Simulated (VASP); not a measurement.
# NdAlO3 (R-3c) in VASP: single point with PBE

Aim: the single point of NdAlO3 with PBE.

Program: VASP 6.6.1. These are calculated values, not measurements. Logs are shortened: lines on timing, memory, paths and dates and some standing lists are left out, and cuts for length are marked.

## (1) The crystal as given

The structure is trigonal, space group R-3c (No. 167). Conventional cell: a = 5.339 Å, b = 5.339 Å, c = 12.996 Å, α = 90.00°, β = 90.00°, γ = 120.00°. O (site symmetry 2) has 2 Al at 1.90 Å as nearest neighbours. Nd (site symmetry 32) has 9 O at 2.43 to 2.67 Å as nearest neighbours. Al (site symmetry -3) has 6 O at 1.90 Å as nearest neighbours.

## (2) Single point, PBE, collinear spin, typed start

Contents of INCAR:

```
SYSTEM = NdAlO3
  ALGO = Normal
  EDIFF = 1E-7
  ENCUT = 520
  GGA = PE
  ISIF = 2
  ISMEAR = -1
  ISPIN = 2
  LASPH = .TRUE.
  LCHARG = .FALSE.
  LMAXMIX = 6
  LORBIT = 11
  LREAL = .FALSE.
  LWAVE = .FALSE.
  MAGMOM = 0 0 0 0 0 0 3 0 0 0
  NBANDS = 50
  NELM = 150
  PREC = Accurate
  SIGMA = 0.05
```

Contents of KPOINTS:

```
k-points
0
G
  4 4 4
  0 0 0
```

Contents of POSCAR:

```
NdAlO3
1.0
    2.6695508200      1.5412658800      4.3319300000
   -2.6695508200      1.5412658800      4.3319300000
    0.0000000000     -3.0825317600      4.3319300000
O Nd Al
6 2 2
Direct
    0.7943000000      0.7057000000      0.2500000000
    0.2500000000      0.7943000000      0.7057000000
    0.7057000000      0.2500000000      0.7943000000
    0.2057000000      0.2943000000      0.7500000000
    0.7500000000      0.2057000000      0.2943000000
    0.2943000000      0.7500000000      0.2057000000
    0.2500000000      0.2500000000      0.2500000000
    0.7500000000      0.7500000000      0.7500000000
    0.0000000000      0.0000000000      0.0000000000
    0.5000000000      0.5000000000      0.5000000000
```

Potentials or basis: VASP PAW PBE potentials, release 64 (O, Nd, Al).

Launch:

```sh
$ cat potpaw_PBE.64/O/POTCAR potpaw_PBE.64/Nd/POTCAR potpaw_PBE.64/Al/POTCAR > POTCAR
$ mpirun -np 1 vasp_std > vasp.out
```

OUTCAR:

```text
SYSTEM = NdAlO3
   EDIFF = 1E-7
   ENCUT = 520
   GGA = PE
   ISIF = 2
   ISMEAR = -1
   ISPIN = 2
   LASPH = .TRUE.
   LORBIT = 11
   LREAL = .FALSE.
   NELM = 150
   PREC = Accurate

 ion  position               nearest neighbor table
   1  0.794  0.706  0.250-   9 1.90  10 1.90   7 2.43   8 2.67   8 2.67
   2  0.250  0.794  0.706-   9 1.90  10 1.90   7 2.43   8 2.67   8 2.67
   3  0.706  0.250  0.794-  10 1.90   9 1.90   7 2.43   8 2.67   8 2.67
   4  0.206  0.294  0.750-   9 1.90  10 1.90   8 2.43   7 2.67   7 2.67
   5  0.750  0.206  0.294-   9 1.90  10 1.90   8 2.43   7 2.67   7 2.67
   6  0.294  0.750  0.206-  10 1.90   9 1.90   8 2.43   7 2.67   7 2.67
   7  0.250  0.250  0.250-   2 2.43   3 2.43   1 2.43   4 2.67   4 2.67   6 2.67   5 2.67   6 2.67
                             5 2.67  10 3.25   9 3.25   9 3.27  10 3.27   9 3.27  10 3.27   9 3.27
   8  0.750  0.750  0.750-   5 2.43   6 2.43   4 2.43   1 2.67   1 2.67   2 2.67   3 2.67   3 2.67
                             2 2.67  10 3.25   9 3.25  10 3.27   9 3.27  10 3.27   9 3.27  10 3.27
   9  0.000  0.000  0.000-   1 1.90   4 1.90   2 1.90   5 1.90   3 1.90   6 1.90   7 3.25   8 3.25
                             8 3.27   7 3.27   8 3.27   8 3.27   7 3.27   7 3.27
  10  0.500  0.500  0.500-   1 1.90   4 1.90   3 1.90   6 1.90   5 1.90   2 1.90   7 3.25   8 3.25
                             7 3.27   8 3.27   7 3.27   7 3.27   8 3.27   8 3.27

  LATTYP: Found a trigonal (rhomboedric) cell.
 ALAT       =     5.3167301623
 COS(alpha) =     0.4957833962

  Lattice vectors:

 A1 = (   2.6695508200,   1.5412658800,   4.3319300000)
 A2 = (  -2.6695508200,   1.5412658800,   4.3319300000)
 A3 = (   0.0000000000,  -3.0825317600,   4.3319300000)

Analysis of symmetry for initial positions (statically):
=====================================================================
 Subroutine PRICEL returns:
 Original cell was already a primitive cell.

 Routine SETGRP: Setting up the symmetry group for a
 trigonal (rhombohedral) supercell.

 Subroutine GETGRP returns: Found 12 space group operations
 (whereof  6 operations were pure point group operations)
 out of a pool of 12 trial point group operations.

The static configuration has the point symmetry S_6 .
 The point group associated with its full space group is D_3d.

Analysis of symmetry for dynamics (positions and initial velocities):
=====================================================================
 Subroutine PRICEL returns:
 Original cell was already a primitive cell.

 Routine SETGRP: Setting up the symmetry group for a
 trigonal (rhombohedral) supercell.

 Subroutine GETGRP returns: Found 12 space group operations
 (whereof  6 operations were pure point group operations)
 out of a pool of 12 trial point group operations.

The dynamic configuration has the point symmetry S_6 .
 The point group associated with its full space group is D_3d.

Analysis of structural, dynamic, and magnetic symmetry:
=====================================================================
 Subroutine PRICEL returns:
 Original cell was already a primitive cell.

 Routine SETGRP: Setting up the symmetry group for a
 trigonal (rhombohedral) supercell.

 Subroutine GETGRP returns: Found  6 space group operations
 (whereof  3 operations were pure point group operations)
 out of a pool of 12 trial point group operations.

The overall configuration has the point symmetry C_3 .
 The point group associated with its full space group is D_3 .

 Subroutine INISYM returns: Found  6 space group operations
 (whereof  3 operations are pure point group operations),
 and found     1 'primitive' translations

----------------------------------------------------------------------------------------

                                     Primitive cell

  volume of cell :     106.9420

  direct lattice vectors                    reciprocal lattice vectors
[... 81 lines left out ...]
 SYSTEM =  NdAlO3
   PREC   = accura    normal or accurate (medium, high low for compatibility)
   ISTART =      0    job   : 0-new  1-cont  2-samecut
   ICHARG =      2    charge: 1-file 2-atom 10-const
   ISPIN  =      2    spin polarized calculation?
   LNONCOLLINEAR =      F non collinear calculations
   LSORBIT =      F    spin-orbit coupling
   LASPH  =      T    aspherical Exc in radial PAW
   ENCUT  =  520.0 eV  38.22 Ry    6.18 a.u.   9.89  9.89  9.89*2*pi/ulx,y,z
   NELM   =    150;   NELMIN=  2; NELMDL= -5     # of ELM steps
   EDIFF  = 0.1E-06   stopping-criterion for ELM
   LREAL  =      F    real-space projection
   EDIFFG = 0.1E-05   stopping-criterion for IOM
   NSW    =      0    number of steps for IOM
   IBRION =     -1    ionic relax: 0-MD 1-quasi-New 2-CG
   NFREE  =      0    steps in history (QN), initial steepest desc. (CG)
   ISIF   =      2    stress and relaxation
   ISYM   =      2    0-nonsym 1-usesym 2-fastsym
   POTIM  = 0.5000    time-step for ionic-motion
   TEBEG  =    0.0;   TEEND  =   0.0 temperature during run
   PSTRESS=    0.0 pullay stress
   NELECT =      70.0000    total number of electrons
   NUPDOWN=      -1.0000    fix difference up-down
   EMIN   =  10.00;   EMAX   =-10.00  energy-range for DOS
   EFERMI =   0.00;   METHOD = LEGACY
   ISMEAR =    -1;   SIGMA  =   0.05  broadening in eV -4-tet -1-fermi 0-gaus
   EFERMI_NEDOS =   21; number of points for ismear=-14 and -15
   IALGO  =     38    algorithm
   IMIX   =      4    mixing-type and parameters
     AMIX     =   0.40;   BMIX     =  1.00
     AMIX_MAG =   1.60;   BMIX_MAG =  1.00
  volume/ion in A,a.u.               =      10.69        72.17
  Fermi-wavevector in a.u.,A,eV,Ry     =   1.421427  2.686108 27.489973  2.020456
  Thomas-Fermi vector in A             =   2.542238
   LORBIT       =     11    0 simple, 1 ext, 2 COOP (PROOUT), +10 PAW based schemes
   GGA     = PE    functional components
   LHFCALC =     F    Hartree Fock is set to
   AEXX    =    0.0000 exact exchange contribution
   IVDW    =     0    specifies the selected vdW correction
   LEPSILON=     F    determine dielectric tensor
   LRPA    =     F    only Hartree local field effects (RPA)
 spin polarized calculation
  energy-cutoff  :      520.00
  volume of cell :      106.94
 maximum number of plane-waves:      2896
   NGX = 19   NGY = 19   NGZ = 19

 number of electron      69.9999984 magnetization       5.9999933

 Free energy of the ion-electron system (eV)
  ---------------------------------------------------
  ext. energy  EPLUGINS =         0.00000000
  ---------------------------------------------------
  free energy    TOTEN  =       -82.30927618 eV

  energy without entropy =      -82.16004553  energy(sigma->0) =      -82.23466085

 E-fermi :   6.9888     XC(G=0): -11.9425

 val. band max:        6.9847224211   @ k =   0.5000   0.2500   0.2500
 cond. band min:       6.9968639032   @ k =  -0.2500   0.2500   0.2500
 fundamental gap:      0.0121414821
 Fermi energy:         6.9888313905

 spin component 1

 k-point     1 :       0.0000    0.0000    0.0000
  band No.  band energies     occupation
      1     -29.7571      1.00000
      2     -29.6413      1.00000
      3     -12.4850      1.00000
      4     -11.6153      1.00000
      5     -11.6153      1.00000
      6     -11.4801      1.00000
[... 639 lines left out ...]
     46       8.0388      0.00000
     47      11.8464      0.00000
 Fermi energy:         6.9888313905

 spin component 2

 k-point     1 :       0.0000    0.0000    0.0000
  band No.  band energies     occupation
      1     -28.3865      1.00000
      2     -28.2519      1.00000
      3     -12.4952      1.00000
      4     -11.3032      1.00000
      5     -11.3032      1.00000
      6     -11.0901      1.00000
[... 639 lines left out ...]
     46       9.7400      0.00000
     47      12.3427      0.00000
 [bands above 47 left out]

------------------------ aborting loop because EDIFF is reached ----------------------------------------

  FORCE on cell =-STRESS in cart. coord.  units (eV):
  Direction    XX          YY          ZZ          XY          YZ          ZX
  --------------------------------------------------------------------------------------
  -------------------------------------------------------------------------------------
  Total        0.3493389      0.3493389      0.1952932      0.0000000      0.0000000     -0.0000000
  in kB        5.2337027      5.2337027      2.9258312      0.0000000      0.0000000     -0.0000000
  external PRESSURE =       4.4644122 kB  Pullay stress =       0.0000000 kB

 VOLUME and BASIS-vectors are now :
 -----------------------------------------------------------------------------
  energy-cutoff  :      520.00
  volume of cell :      106.94
      direct lattice vectors                 reciprocal lattice vectors
     2.669550820  1.541265880  4.331930000     0.187297427  0.108136220  0.076947996
    -2.669550820  1.541265880  4.331930000    -0.187297427  0.108136220  0.076947996
     0.000000000 -3.082531760  4.331930000     0.000000000 -0.216272441  0.076947996

 POSITION                                       TOTAL-FORCE (eV/Angst)
 -----------------------------------------------------------------------------------
      0.23652      1.54127      7.58088         0.087719      0.000000     -0.000000
     -1.45304     -0.56580      7.58088        -0.043860      0.075967      0.000000
      1.21651     -0.97547      7.58088        -0.043860     -0.075967      0.000000
     -0.23652     -1.54127      5.41491        -0.087956     -0.000000     -0.000000
      1.45304      0.56580      5.41491         0.043978     -0.076172      0.000000
     -1.21651      0.97547      5.41491         0.043978      0.076172      0.000000
      0.00000      0.00000      3.24895        -0.000000     -0.000000      0.000000
      0.00000      0.00000      9.74684        -0.000000     -0.000000      0.000000
      0.00000      0.00000      0.00000         0.000000     -0.000000      0.000010
      0.00000      0.00000      6.49789         0.000000      0.000000     -0.000010
 -----------------------------------------------------------------------------------
    total drift:                               -0.000000      0.000000     -0.000000

  FREE ENERGIE OF THE ION-ELECTRON SYSTEM (eV)
  ---------------------------------------------------
  free  energy   TOTEN  =       -82.3092761817 eV

  energy  without entropy=      -82.1600455250  energy(sigma->0) =      -82.23466085

 total charge

# of ion       s       p       d       f       tot
--------------------------------------------------
    1        1.553   3.549   0.000   0.000   5.102
    2        1.553   3.549   0.000   0.000   5.102
    3        1.553   3.549   0.000   0.000   5.102
    4        1.553   3.549   0.000   0.000   5.102
    5        1.553   3.549   0.000   0.000   5.102
    6        1.553   3.549   0.000   0.000   5.102
    7        1.974   5.444   0.422   3.145  10.984
    8        1.974   5.444   0.422   3.146  10.986
    9        0.304   0.403   0.000   0.000   0.708
   10        0.304   0.403   0.000   0.000   0.708
--------------------------------------------------
tot         13.875  32.989   0.844   6.291  53.999

 magnetization (x)

# of ion       s       p       d       f       tot
--------------------------------------------------
    1       -0.001  -0.028   0.000   0.000  -0.029
    2       -0.001  -0.028   0.000   0.000  -0.029
    3       -0.001  -0.028   0.000   0.000  -0.029
    4       -0.001  -0.028   0.000   0.000  -0.029
    5       -0.001  -0.028   0.000   0.000  -0.029
    6       -0.001  -0.028   0.000   0.000  -0.029
    7       -0.015  -0.117   0.023   2.952   2.843
    8       -0.015  -0.117   0.023   2.954   2.845
    9        0.001   0.001   0.000   0.000   0.001
   10        0.001   0.001   0.000   0.000   0.001
--------------------------------------------------
tot         -0.034  -0.400   0.046   5.907   5.519
```

Wall time 9.4 min (1 thread of Intel Xeon Platinum 8375C at 2.90GHz (Ice Lake), shared host); peak memory 0.36 GiB.

What came out:

* Free energy: -82.3093 eV
* Pressure: 0.4 GPa
* Largest force: 0.088 eV/Å
* Band gap on the k mesh: none (metal or under the smearing width)
* Net moment: 6.00 μB per cell
* Site moments: O -0.03; Nd +2.84, +2.85; Al +0.00 μB
* Valence electrons inside the program's atomic spheres: O 5.10; Nd 10.98, 10.99; Al 0.71

Forces on the atoms (eV/Å):
```
O    0.088  0.000  0.000
O   -0.044  0.076  0.000
O   -0.044 -0.076  0.000
O   -0.088  0.000  0.000
O    0.044 -0.076  0.000
O    0.044  0.076  0.000
Nd   0.000  0.000  0.000
Nd   0.000  0.000  0.000
Al   0.000  0.000  0.000
Al   0.000  0.000  0.000
```

Caveat: the k mesh is coarse (spacing up to 0.36 Å⁻¹), so the values aren't converged; the magnetic or orbital state may not be the lowest; spin-orbit coupling is left out, which moves the levels of the heavy elements; without U or exact exchange the f levels are misplaced, which can shift volumes. With open d or f shells a metallic result of PBE can be an artefact of self-interaction; +U or a hybrid may open a gap.
